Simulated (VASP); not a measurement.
# TlCuF3 (P4/mmm) in VASP: single point with PBEsol

Aim: the single point of TlCuF3 with PBEsol.

Everything below comes from runs of VASP 6.6.1. Logs are shortened: lines on timing, memory, paths and dates and some standing lists are left out, and cuts for length are marked.

## Step 1: The cell of the first run

Symmetry: P4/mmm, No. 123, tetragonal system. Conventional cell: a = 4.091 Å, b = 4.091 Å, c = 4.076 Å, α = 90.00°, β = 90.00°, γ = 90.00°. Within 3.8 Å of Tl (site symmetry 4/mmm) lie 12 F at 2.89 Å and 8 Cu at 3.54 Å. Cu (site symmetry 4/mmm) has 6 F at 2.04 to 2.05 Å within 2.7 Å. F (site symmetry 4/mmm) has 2 Cu at 2.04 Å within 2.7 Å. Within 2.7 Å of F (site symmetry mmm) lie 2 Cu at 2.05 Å.

## Step 2: Single point, PBEsol

File INCAR:

```
SYSTEM = TlCuF3
ALGO     = Normal         ! electronic algorithm
EDIFF    = 1E-6           ! SCF threshold, eV
ENCUT    = 520            ! plane-wave cutoff, eV
GGA      = PS             ! functional
ISIF     = 2              ! what is computed and relaxed
ISMEAR   = 0              ! smearing method
LASPH    = .TRUE.         ! aspherical terms in the spheres
LCHARG   = .FALSE.        ! write CHGCAR
LREAL    = .FALSE.        ! projectors in reciprocal space
LWAVE    = .FALSE.        ! write WAVECAR
NBANDS   = 30             ! bands
NELM     = 60             ! most SCF steps
PREC     = Accurate       ! precision mode
SIGMA    = 0.01           ! smearing width, eV
```

File KPOINTS:

```
Automatic mesh
0
Gamma
  6 6 6
  0.5 0.5 0.5
```

File POSCAR:

```
TlCuF3
1.0
    4.0905166900      0.0000000000      0.0000000000
    0.0000000000      4.0905166900      0.0000000000
    0.0000000000      0.0000000000      4.0763285200
Tl Cu F
1 1 3
Direct
    0.5000000012      0.5000000012      0.5000000000
    0.0000000000      0.0000000000      0.0000000000
    0.0000000000      0.0000000000      0.5000000000
    0.5000000012      0.0000000000      0.0000000000
    0.0000000000      0.5000000012      0.0000000000
```

Potentials or basis: VASP PAW PBE potentials, release 64 (Tl_d, Cu, F).

Launch:

```
> cat potpaw_PBE.64/Tl_d/POTCAR potpaw_PBE.64/Cu/POTCAR potpaw_PBE.64/F/POTCAR > POTCAR
> mpirun -np 1 vasp_std > vasp.out
```

OUTCAR:

```text
SYSTEM = TlCuF3
   EDIFF = 1E-6
   ENCUT = 520
   GGA = PS
   ISIF = 2
   ISMEAR = 0
   LASPH = .TRUE.
   LREAL = .FALSE.
   NELM = 60
   PREC = Accurate

 ion  position               nearest neighbor table
   1  0.500  0.500  0.500-   4 2.89   5 2.89   4 2.89   5 2.89   4 2.89   4 2.89   5 2.89   5 2.89
                             3 2.89   3 2.89   3 2.89   3 2.89
   2  0.000  0.000  0.000-   3 2.04   3 2.04   5 2.05   4 2.05   4 2.05   5 2.05
   3  0.000  0.000  0.500-   2 2.04   2 2.04   1 2.89   1 2.89   1 2.89   1 2.89
   4  0.500  0.000  0.000-   2 2.05   2 2.05   1 2.89   1 2.89   1 2.89   1 2.89
   5  0.000  0.500  0.000-   2 2.05   2 2.05   1 2.89   1 2.89   1 2.89   1 2.89

  LATTYP: Found a simple tetragonal cell.
 ALAT       =     4.0905166900
 C/A-ratio  =     0.9965314480

  Lattice vectors:

 A1 = (   4.0905166900,   0.0000000000,   0.0000000000)
 A2 = (   0.0000000000,   4.0905166900,   0.0000000000)
 A3 = (   0.0000000000,   0.0000000000,   4.0763285200)

Analysis of symmetry for initial positions (statically):
=====================================================================
 Subroutine PRICEL returns:
 Original cell was already a primitive cell.

 Routine SETGRP: Setting up the symmetry group for a
 simple tetragonal supercell.

 Subroutine GETGRP returns: Found 16 space group operations
 (whereof 16 operations were pure point group operations)
 out of a pool of 16 trial point group operations.

The static configuration has the point symmetry D_4h.

Analysis of symmetry for dynamics (positions and initial velocities):
=====================================================================
 Subroutine PRICEL returns:
 Original cell was already a primitive cell.

 Routine SETGRP: Setting up the symmetry group for a
 simple tetragonal supercell.

 Subroutine GETGRP returns: Found 16 space group operations
 (whereof 16 operations were pure point group operations)
 out of a pool of 16 trial point group operations.

The dynamic configuration has the point symmetry D_4h.

 Subroutine INISYM returns: Found 16 space group operations
 (whereof 16 operations are pure point group operations),
 and found     1 'primitive' translations

----------------------------------------------------------------------------------------

                                     Primitive cell

  volume of cell :      68.2065

  direct lattice vectors                    reciprocal lattice vectors
     4.090516690  0.000000000  0.000000000     0.244467894  0.000000000  0.000000000
     0.000000000  4.090516690  0.000000000     0.000000000  0.244467894  0.000000000
     0.000000000  0.000000000  4.076328520     0.000000000  0.000000000  0.245318795

  length of vectors
     4.090516690  4.090516690  4.076328520     0.244467894  0.244467894  0.245318795

  position of ions in fractional coordinates (direct lattice)
     0.500000001  0.500000001  0.500000000
     0.000000000  0.000000000  0.000000000
     0.000000000  0.000000000  0.500000000
     0.500000001  0.000000000  0.000000000
     0.000000000  0.500000001  0.000000000

  ion indices of the primitive-cell ions
   primitive index   ion index
                 1           1
                 2           2
                 3           3
                 4           4
                 5           5

----------------------------------------------------------------------------------------

 KPOINTS: Automatic mesh

Automatic generation of k-mesh.
 Grid dimensions read from file:
 generate k-points for:    6    6    6

 Generating k-lattice:

  Cartesian coordinates                     Fractional coordinates (reciprocal lattice)
     0.040744649  0.000000000  0.000000000     0.166666667  0.000000000  0.000000000
     0.000000000  0.040744649  0.000000000     0.000000000  0.166666667  0.000000000
     0.000000000  0.000000000  0.040886466     0.000000000  0.000000000  0.166666667

  Length of vectors
     0.040744649  0.040744649  0.040886466

  Shift w.r.t. Gamma in fractional coordinates (k-lattice)
     0.500000000  0.500000000  0.500000000

 Subroutine IBZKPT returns following result:
 ===========================================

 Found     18 irreducible k-points:

 Following reciprocal coordinates:
            Coordinates               Weight
  0.083333  0.083333  0.083333      8.000000
  0.250000  0.083333  0.083333     16.000000
  0.416667  0.083333  0.083333     16.000000
  0.250000  0.250000  0.083333      8.000000
  0.416667  0.250000  0.083333     16.000000
  0.416667  0.416667  0.083333      8.000000
[... 10 lines left out ...]
  0.416667  0.250000  0.416667     16.000000
  0.416667  0.416667  0.416667      8.000000
   k-points           NKPTS =     18   k-points in BZ     NKDIM =     18   number of bands    NBANDS=     30
   number of dos      NEDOS =    301   number of ions     NIONS =      5
   total plane-waves  NPLWV =  27000
   dimension x,y,z NGX =    30 NGY =   30 NGZ =   30
   dimension x,y,z NGXF=    60 NGYF=   60 NGZF=   60
   ions per type =               1   1   3
   NGX,Y,Z   is equivalent  to a cutoff of  12.19, 12.19, 12.23 a.u.
   NGXF,Y,Z  is equivalent  to a cutoff of  24.39, 24.39, 24.47 a.u.
 SYSTEM =  TlCuF3
   PREC   = accura    normal or accurate (medium, high low for compatibility)
   ISTART =      0    job   : 0-new  1-cont  2-samecut
   ICHARG =      2    charge: 1-file 2-atom 10-const
   ISPIN  =      1    spin polarized calculation?
   LNONCOLLINEAR =      F non collinear calculations
   LSORBIT =      F    spin-orbit coupling
   LASPH  =      T    aspherical Exc in radial PAW
   ENCUT  =  520.0 eV  38.22 Ry    6.18 a.u.   7.61  7.61  7.58*2*pi/ulx,y,z
   NELM   =     60;   NELMIN=  2; NELMDL= -5     # of ELM steps
   EDIFF  = 0.1E-05   stopping-criterion for ELM
   LREAL  =      F    real-space projection
   EDIFFG = 0.1E-04   stopping-criterion for IOM
   NSW    =      0    number of steps for IOM
   IBRION =     -1    ionic relax: 0-MD 1-quasi-New 2-CG
   NFREE  =      0    steps in history (QN), initial steepest desc. (CG)
   ISIF   =      2    stress and relaxation
   ISYM   =      2    0-nonsym 1-usesym 2-fastsym
   POTIM  = 0.5000    time-step for ionic-motion
   TEBEG  =    0.0;   TEEND  =   0.0 temperature during run
   PSTRESS=    0.0 pullay stress
   NELECT =      45.0000    total number of electrons
   NUPDOWN=      -1.0000    fix difference up-down
   EMIN   =  10.00;   EMAX   =-10.00  energy-range for DOS
   EFERMI =   0.00;   METHOD = LEGACY
   ISMEAR =     0;   SIGMA  =   0.01  broadening in eV -4-tet -1-fermi 0-gaus
   EFERMI_NEDOS =   21; number of points for ismear=-14 and -15
   IALGO  =     38    algorithm
   IMIX   =      4    mixing-type and parameters
     AMIX     =   0.40;   BMIX     =  1.00
     AMIX_MAG =   1.60;   BMIX_MAG =  1.00
  volume/ion in A,a.u.               =      13.64        92.06
  Fermi-wavevector in a.u.,A,eV,Ry     =   1.425183  2.693205 27.635410  2.031145
  Thomas-Fermi vector in A             =   2.545594
   LORBIT       =      0    0 simple, 1 ext, 2 COOP (PROOUT), +10 PAW based schemes
   GGA     = PS    functional components
   LHFCALC =     F    Hartree Fock is set to
   AEXX    =    0.0000 exact exchange contribution
   IVDW    =     0    specifies the selected vdW correction
   LEPSILON=     F    determine dielectric tensor
   LRPA    =     F    only Hartree local field effects (RPA)
 non-spin polarized calculation
 Gauss-broadening in eV      SIGMA  =   0.01
  energy-cutoff  :      520.00
  volume of cell :       68.21
 maximum number of plane-waves:      1846
   NGX = 15   NGY = 15   NGZ = 15

 number of electron      44.9999935 magnetization

 Free energy of the ion-electron system (eV)
  ---------------------------------------------------
  ext. energy  EPLUGINS =         0.00000000
  ---------------------------------------------------
  free energy    TOTEN  =       -20.80344381 eV

  energy without entropy =      -20.80224194  energy(sigma->0) =      -20.80284287

 E-fermi :   2.7623     XC(G=0): -10.8139

 val. band max:        2.7621823425   @ k =   0.4167   0.0833   0.2500
 cond. band min:       2.8614446315   @ k =   0.4167   0.2500   0.2500
 fundamental gap:      0.0992622890
 Fermi energy:         2.7622712422

 k-point     1 :       0.0833    0.0833    0.0833
  band No.  band energies     occupation
      1     -19.6369      2.00000
      2     -19.0461      2.00000
      3     -19.0269      2.00000
      4      -6.1007      2.00000
      5      -6.0986      2.00000
      6      -6.0262      2.00000
[... 22 lines left out ...]
     29      14.6311      0.00000
     30      16.7411      0.00000

 k-point     2 :       0.2500    0.0833    0.0833
  band No.  band energies     occupation
      1     -19.5598      2.00000
      2     -19.0828      2.00000
      3     -19.0360      2.00000
      4      -6.1382      2.00000
      5      -6.0789      2.00000
      6      -6.0667      2.00000
[... 22 lines left out ...]
     29      15.8614      0.00000
     30      16.1548      0.00000

 k-point     3 :       0.4167    0.0833    0.0833
  band No.  band energies     occupation
      1     -19.4563      2.00000
      2     -19.1578      2.00000
      3     -19.0330      2.00000
      4      -6.1698      2.00000
      5      -6.1240      2.00000
      6      -6.1167      2.00000
[... 22 lines left out ...]
     29      15.4104      0.00000
     30      15.5449      0.00000

 k-point     4 :       0.2500    0.2500    0.0833
  band No.  band energies     occupation
      1     -19.4890      2.00000
      2     -19.0892      2.00000
      3     -19.0687      2.00000
      4      -6.1346      2.00000
      5      -6.0831      2.00000
      6      -6.0709      2.00000
[... 418 lines left out ...]
     29      14.6951      0.00000
     30      15.2618      0.00000

 k-point    17 :       0.4167    0.2500    0.4167
  band No.  band energies     occupation
      1     -19.2491      2.00000
      2     -19.1662      2.00000
      3     -19.1315      2.00000
      4      -6.0808      2.00000
      5      -6.0734      2.00000
      6      -6.0575      2.00000
[... 22 lines left out ...]
     29      13.8238      0.00000
     30      14.5060      0.00000

 k-point    18 :       0.4167    0.4167    0.4167
  band No.  band energies     occupation
      1     -19.2068      2.00000
      2     -19.1614      2.00000
      3     -19.1461      2.00000
      4      -6.0432      2.00000
      5      -6.0351      2.00000
      6      -6.0344      2.00000
[... 22 lines left out ...]
     29      12.5746      0.00000
     30      13.4741      0.00000

------------------------ aborting loop because EDIFF is reached ----------------------------------------

  FORCE on cell =-STRESS in cart. coord.  units (eV):
  Direction    XX          YY          ZZ          XY          YZ          ZX
  --------------------------------------------------------------------------------------
  -------------------------------------------------------------------------------------
  Total       -0.4632384     -0.4632384     -0.4345537      0.0000000      0.0000000      0.0000000
  in kB      -10.8815216    -10.8815216    -10.2077144      0.0000000      0.0000000      0.0000000
  external PRESSURE =     -10.6569192 kB  Pullay stress =       0.0000000 kB

 VOLUME and BASIS-vectors are now :
 -----------------------------------------------------------------------------
  energy-cutoff  :      520.00
  volume of cell :       68.21
      direct lattice vectors                 reciprocal lattice vectors
     4.090516690  0.000000000  0.000000000     0.244467894  0.000000000  0.000000000
     0.000000000  4.090516690  0.000000000     0.000000000  0.244467894  0.000000000
     0.000000000  0.000000000  4.076328520     0.000000000  0.000000000  0.245318795

 POSITION                                       TOTAL-FORCE (eV/Angst)
 -----------------------------------------------------------------------------------
      2.04526      2.04526      2.03816         0.000000      0.000000      0.000000
      0.00000      0.00000      0.00000         0.000000      0.000000      0.000000
      0.00000      0.00000      2.03816         0.000000      0.000000      0.000000
      2.04526      0.00000      0.00000         0.000000      0.000000      0.000000
      0.00000      2.04526      0.00000         0.000000      0.000000      0.000000
 -----------------------------------------------------------------------------------
    total drift:                               -0.000010     -0.000010      0.000000

  FREE ENERGIE OF THE ION-ELECTRON SYSTEM (eV)
  ---------------------------------------------------
  free  energy   TOTEN  =       -20.8034438085 eV

  energy  without entropy=      -20.8022419361  energy(sigma->0) =      -20.80284287
```

Run time: 46 s. Hardware: 1 thread of Intel Xeon Platinum 8259CL at 2.50GHz (Skylake/Cascade Lake), shared host; peak memory 0.18 GiB.

What came out:

```yaml
Free_energy: -20.8034 eV
Pressure: -1.1 GPa
Band_gap_on_the_k_mesh: zero (an odd number of electrons rules out a gap without spin polarisation)
```

Levels at points of the mesh, in eV from the Fermi level:
| k point | band 19 | band 20 | band 21 | band 22 | band 23 | band 24 | band 25 | band 26 | band 27 | band 28 |
| --- | --- | --- | --- | --- | --- | --- | --- | --- | --- | --- |
| (0.08, 0.08, 0.08) | -1.65 | -1.64 | -1.62 | -1.29 | -1.29 | 5.45 | 7.78 | 7.80 | 8.15 | 11.86 |

Caveat: the PAW data sets were made with another functional, which shifts forces and pressure a little; spin-orbit coupling is left out, which moves the levels of the heavy elements; an odd number of electrons without spin polarisation forces a metal; a magnetic or distorted state may lie lower. With open d or f shells a metallic result of PBEsol can be an artefact of self-interaction; +U or a hybrid may open a gap.
